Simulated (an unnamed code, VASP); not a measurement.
# SiO2 in two plane-wave programs

Aim: how closely do two programs agree when they are given the same cell, functional and k mesh? The cell is taken from a series of runs on this material, whose earlier steps may have relaxed, scaled, displaced or heated it; both programs get it as it stands.

Program: the unnamed code. Level of theory: plane waves, with VASP 6.6.1 beside it; PBE with D4. Results are calculated unless marked as measured.

**1. The structure**

Symmetry: P3_221, No. 154, trigonal system. The conventional cell has a = 4.916 Å, b = 4.916 Å, c = 5.408 Å, α = 90.00°, β = 90.00°, γ = 120.00°. Si has 4 O at 1.61 Å nearest. O has 2 Si at 1.61 Å nearest. Farther neighbours and most contacts between anions are not listed.

Coordinates:

```cif
data_structure
_symmetry_space_group_name_H-M 'P 1'
_symmetry_Int_Tables_number 1
_cell_length_a 4.9164
_cell_length_b 4.9164
_cell_length_c 5.4084
_cell_angle_alpha 90.000
_cell_angle_beta 90.000
_cell_angle_gamma 120.000
_cell_volume 113.21
loop_
_atom_site_label
_atom_site_type_symbol
_atom_site_fract_x
_atom_site_fract_y
_atom_site_fract_z
_atom_site_occupancy
Si1 Si 0.46973 0.00000 0.66667 1
Si2 Si 0.00000 0.46973 0.33333 1
Si3 Si 0.53027 0.53027 0.00000 1
O4 O 0.41354 0.26758 0.78558 1
O5 O 0.73242 0.14596 0.45225 1
O6 O 0.85404 0.58646 0.11891 1
O7 O 0.26758 0.41354 0.21442 1
O8 O 0.14596 0.73242 0.54775 1
O9 O 0.58646 0.85404 0.88109 1
```

**2. The unnamed code: relaxation of cell and atoms, PBE with D4**

The unnamed code runs on its PAW soft_1 files.

The relaxed volume is the usual yardstick between codes: in a stiff, nearly cubic crystal its relative difference is about their pressure difference at one cell divided by the bulk modulus.

File input.yaml:

```yaml
crystal:
  lattice:
    - [4.91636, 0.0, 0.0]
    - [-2.45818, 4.2576926541, 0.0]
    - [0.0, 0.0, 5.4084]
  atoms:
    - { symbol: Si, position: [0.46973, 0.0, 0.6666666667] }
    - { symbol: Si, position: [0.0, 0.46973, 0.3333333333] }
    - { symbol: Si, position: [0.53027, 0.53027, 0.0] }
    - { symbol: O, position: [0.41354, 0.26758, 0.78558] }
    - { symbol: O, position: [0.73242, 0.14596, 0.4522466667] }
    - { symbol: O, position: [0.85404, 0.58646, 0.1189133333] }
    - { symbol: O, position: [0.26758, 0.41354, 0.21442] }
    - { symbol: O, position: [0.14596, 0.73242, 0.5477533333] }
    - { symbol: O, position: [0.58646, 0.85404, 0.8810866667] }
kpoints:
  mp_grid: { grid: [6, 6, 5] }
scf:
  occupations: { method: fermi_dirac, width: 0.05 }
hamiltonian:
  xc: pbe
  pseudopotentials: { kind: paw, paw: { folder: soft_1 } }
  dispersion: d4
relax:
  f_tol: 0.01
  max_steps: 60
  cell: { stress_tol: 0.02 }
output:
  forces: true
  stress: true
```

The run is started by

```sh
dft run input.yaml --threads 4 --pin off --max-ram 16384MiB --backend cpu --events-out ev --progress --plain --runs-dir out
```

Numbers of over 12 decimals in the logs are rounded to 6 here.

Log:

```text
Engine: dft, x86_64-unknown-linux-gnu
Pseudopotentials: kind: paw
Pseudopotential: Si, paw, valence charge 4, recommended cutoff 420 eV (normal), soft_1/Si.paw
Pseudopotential: O, paw, valence charge 6, recommended cutoff 420 eV (normal), soft_1/O.paw
Functional definition: PBE
  parameter kappa = 0.804
  parameter beta = 0.066725
  exchange = pbe_x(kappa = kappa, mu = beta*pi^2/3)
  correlation = pbe_c(beta = beta)
Crystal: 9 atoms, lattice volume = 113.211 Å³
Basis set: ecut = 420 eV, 2209 PW (Γ), exchange–correlation on 72×72×80 points (8 copies of the dense FFT grid, shifted against one another)
Bands: 33, of which v1, the nominal top of the filled ones, is band 24 counted from 1 (23 counted from 0)
Symmetry: 6 space group operations
Space group: P3221 (ITA 154), of the structure as read, at distance tolerance 4.8e-5 Å
k-points: 27 of 180 (time reversal used)
Non-local potential: Si, projectors of the file, l = 0: 2, l = 1: 2, l = 2: 1
Non-local potential: O, projectors of the file, l = 0: 2, l = 1: 2, l = 2: 1
PAW form: soft (Blöchl's): semilocal exchange-correlation on the pseudo side does not see the compensation charge
PAW one-centre angular grid: Si, 110 points (default); XC on 64 Gauss nodes
PAW one-centre angular grid: O, 110 points (default); XC on 64 Gauss nodes
Initial density: superposition of atomic densities (chi_scale 0.1, normalization cell, long waves kept (reshape's long-wave potential 0.01 eV rms))
Initial wavefunctions: pseudopotential atomic-orbital guess
Functional: x = pbe(κ = 0.804, μ = 0.219515), c = pbe(β = 0.066725)
SCF iter   1: F=—  HF=-5328.846066 eV  |F-HF|=—  |Δ(HF+E_count)|=         —  Δρ=1.35e-1  dr2=1.83e1  ethr=3.10e-3  ⟨swp⟩=6.7  Hψ=4648  notcnv=0  defer=16
preconditioner: auto → Resta (q_TF=auto, 2.365 Å⁻¹)  ε∞=2.8  [insulator: Δε(μ)=7.394 eV  Ē_g=18.249 eV  σ=0.050 eV  W_gap=1.00  n_scr=22 (ndim 8)  ℏωp=24.2 eV  f_vac=0.003  D(μ)=0.00/eV (n_scr^D=0)  ε∞_Penn≈2.8]
SCF iter   2: F=—  HF=-5323.751414 eV  |F-HF|=—  |Δ(HF+E_count)|=    5.09e0  Δρ=4.38e-2  dr2=9.36e-1  ethr=3.10e-3  ⟨swp⟩=4.0  Hψ=2378  notcnv=0  defer=70
SCF iter   3: F=—  HF=-5323.690830 eV  |F-HF|=—  |Δ(HF+E_count)|=   6.06e-2  Δρ=2.18e-2  dr2=2.93e-1  ethr=1.95e-3  ⟨swp⟩=2.0  Hψ=994  notcnv=0  defer=70
SCF iter   4: F=—  HF=-5323.709738 eV  |F-HF|=—  |Δ(HF+E_count)|=   1.89e-2  Δρ=1.68e-3  dr2=2.72e-3  ethr=6.11e-4  ⟨swp⟩=3.0  Hψ=1641  notcnv=0  defer=70
SCF iter   5: F=—  HF=-5323.714120 eV  |F-HF|=—  |Δ(HF+E_count)|=   4.38e-3  Δρ=5.06e-4  dr2=2.43e-4  ethr=5.67e-6  ⟨swp⟩=2.1  Hψ=1603  notcnv=0  defer=70
SCF iter   6: F=—  HF=-5323.714250 eV  |F-HF|=—  |Δ(HF+E_count)|=   1.30e-4  Δρ=6.77e-5  dr2=6.76e-6  ethr=5.07e-7  ⟨swp⟩=2.0  Hψ=1273  notcnv=0  defer=70
SCF iter   7: F=—  HF=-5323.714258 eV  |F-HF|=—  |Δ(HF+E_count)|=   7.44e-6  Δρ=1.27e-5  dr2=1.30e-7  ethr=1.41e-8  ⟨swp⟩=2.0  Hψ=1536  notcnv=0  defer=70
SCF iter   8: F=-5323.714258 eV  HF=-5323.714258 eV  |F-HF|=6.69e-9  |Δ(HF+E_count)|=   4.00e-7  Δρ=2.86e-6  dr2=8.86e-9  ethr=2.08e-10  ⟨swp⟩=5.0  Hψ=3380  notcnv=0
SCF 1 converged in 8 iterations: F = -5323.714258 eV  dr2 = 8.86e-9
  greatest PAW one-centre occupation: 0.861 electrons in one spin orbital (limit 2), on the O atom at site 8 (counted from 0), in its partial waves of l = 0
relax step   1: F+E_penalty+E_count = -5323.71425826 eV  Δ(F+E_penalty+E_count) = +0.000e0 eV  max|allowed force component| = 3.405e-1 eV/Å  Δτ_max = 0.0000 Å  P = +4.885 GPa  Ω = 113.211 Å³  (8 SCF iters, dr2 threshold 1.00e-7 eV, accepted)
[...]
relax step   4: F+E_penalty+E_count = -5323.76602085 eV  Δ(F+E_penalty+E_count) = -1.125e-2 eV  max|allowed force component| = 4.572e-2 eV/Å  Δτ_max = 0.0413 Å  P = -0.057 GPa  Ω = 113.774 Å³  energy of the carried Pulay correction = -1.298e-3 eV  (6 SCF iters, dr2 threshold 2.52e-7 eV, accepted)
[...]
relax step   5: F+E_penalty+E_count = -5323.76724670 eV  Δ(F+E_penalty+E_count) = -1.226e-3 eV  max|allowed force component| = 1.134e-2 eV/Å  Δτ_max = 0.0080 Å  P = +0.005 GPa  Ω = 113.345 Å³  energy of the carried Pulay correction = -3.100e-4 eV  (5 SCF iters, dr2 threshold 1.31e-7 eV, accepted)
[...]
relax step   6: F+E_penalty+E_count = -5323.76708976 eV  Δ(F+E_penalty+E_count) = +1.569e-4 eV  max|allowed force component| = 9.971e-4 eV/Å  Δτ_max = 0.0016 Å  P = +0.000 GPa  Ω = 113.420 Å³  energy of the carried Pulay correction = -4.836e-4 eV  (5 SCF iters, dr2 threshold 8.03e-9 eV, accepted)
[...]
relax step   7: F+E_penalty+E_count = -5323.76758467 eV  Δ(F+E_penalty+E_count) = -4.949e-4 eV  max|allowed force component| = 1.048e-3 eV/Å  Δτ_max = 0.0000 Å  P = +0.006 GPa  Ω = 113.420 Å³  stress off target by 7.62e-3 GPa  SCF on the basis re-selected at this cell (its energy is not comparable with the rows above)  (5 SCF iters)
basis re-selected at this cell: Δ(F+E_penalty+E_count) = -4.949e-4 eV, ΔP = +0.006 GPa vs the last step (what re-selecting the basis moved, of the pressure what is left beyond the Pulay correction that the steps carried, after the strain that the cell walked since its last selection, with what the two solves' SCF thresholds leave and, on support functions, any second-order correction that the steps lacked; it is no m [...]
SCF converged after 5 iterations
Free energy (F): -5323.767585 eV
Harris-Foulkes:  -5323.767585 eV  (|F-HF|=1.82e-12)
Internal energy: -5323.767585 eV  (E = F + TS)
E sigma→0 (E₀):  -5323.767585 eV
Fermi energy:    5.503867 eV
--- Per-component energies (eV) ---
  E_band       = -203.378122
  E_kinetic    = 1164.950721
  E_local      = -2885.753923  (includes V_loc(G=0)·N_el)
  E_nonlocal   = 379.540116
  E_hartree    = 1053.967704
  E_xc         = -602.776961
  E_vxc        = -696.594748  (∫ρ·V_xc dr)
  E_paw        = -2517.868118  (= ΣΔE_a)
  E_vpaw       = -273.460552  (= ΣTr[D̂ρ^β])
  E_aug_tail   = 0.005000  (compensation charges beyond the density's cutoff)
  E_ewald      = -1914.285204
  E_disp       = -1.546920  (pairwise vdW)
  E_smearing   = -0.000000  (= −TS)
  E_closure    = -0.000000  (closes the sum)
  Σ components = -5323.767585   (vs F -5323.767585, Δ=0.00e0)
--- Forces (eV/Å), atoms counted from 1 ---
  atom   1  Si     0.00016514     0.00000000     0.00000000
  atom   2  Si    -0.00008257     0.00014302    -0.00000000
  atom   3  Si    -0.00008257    -0.00014302     0.00000000
  atom   4  O     -0.00036826     0.00094225     0.00104759
  atom   5  O     -0.00063188    -0.00079004     0.00104759
  atom   6  O      0.00100014    -0.00015220     0.00104759
  atom   7  O      0.00100014     0.00015220    -0.00104759
  atom   8  O     -0.00036826    -0.00094225    -0.00104759
  atom   9  O     -0.00063188     0.00079004    -0.00104759
  max |Σ_I F_I| component: 1.32e-17 eV/Å
--- Stress (GPa, compression-positive) ---
        0.005045      -0.000000       0.000000
        0.000000       0.005045      -0.000000
        0.000000       0.000000       0.007625
  P = ⅓ Tr σ = 0.0059 GPa (0.059 kbar)
--- Relaxed structure (6 steps of the walk, 6 accepted, 1 SCFs on fresh bases) ---
  F+E_penalty+E_count = -5323.76758467 eV   max|allowed force component| = 1.048e-3 eV/Å   (the final SCF, on the basis selected at the relaxed cell)
  cell:  # Å, volume = 113.4203 Å³
    - [4.914800, 1.154882560545436e-19, 7.90375458516441e-19]
    - [-2.457400, 4.256341, -3.9518772925822016e-19]
    - [8.694779531737411e-19, 0, 5.421864]
  atoms:
    - { symbol: Si, position: [0.465844, 2.396268319733759e-19, 0.666667] }
    - { symbol: Si, position: [0, 0.465844, 0.333333] }
    - { symbol: Si, position: [0.534156, 0.534156, 3.3342435925132927e-19] }
    - { symbol: O, position: [0.410111, 0.274171, 0.779728] }
    - { symbol: O, position: [0.725829, 0.135939, 0.446394] }
    - { symbol: O, position: [0.864061, 0.589889, 0.113061] }
    - { symbol: O, position: [0.274171, 0.410111, 0.220272] }
    - { symbol: O, position: [0.135939, 0.725829, 0.553606] }
    - { symbol: O, position: [0.589889, 0.864061, 0.886939] }
```

Wall time 7.2 s (4 threads of Intel Xeon 6975P-C (Granite Rapids), shared host); peak memory 0.47 GiB.

The column dr2 measures how far the density is from self-consistency, as an energy; F and HF (Harris–Foulkes) agree once it is small.

(Part 1 of 2 ends here.)

[Lines on the potential files, build, host, timing and source positions are cut from VASP's logs without a mark.]

[Logs are printed without paths, hosts, clocks, repeated set-up lines and the standing remarks that a program may print on its own settings, such as how far it seeks lower states.]

[Hosts, paths, dates, database ids (printed as entryN), source tags and the programs' standing remarks are cut or masked in the printed files.]

[VASP runs that did not converge can be left out without a line of their own.]
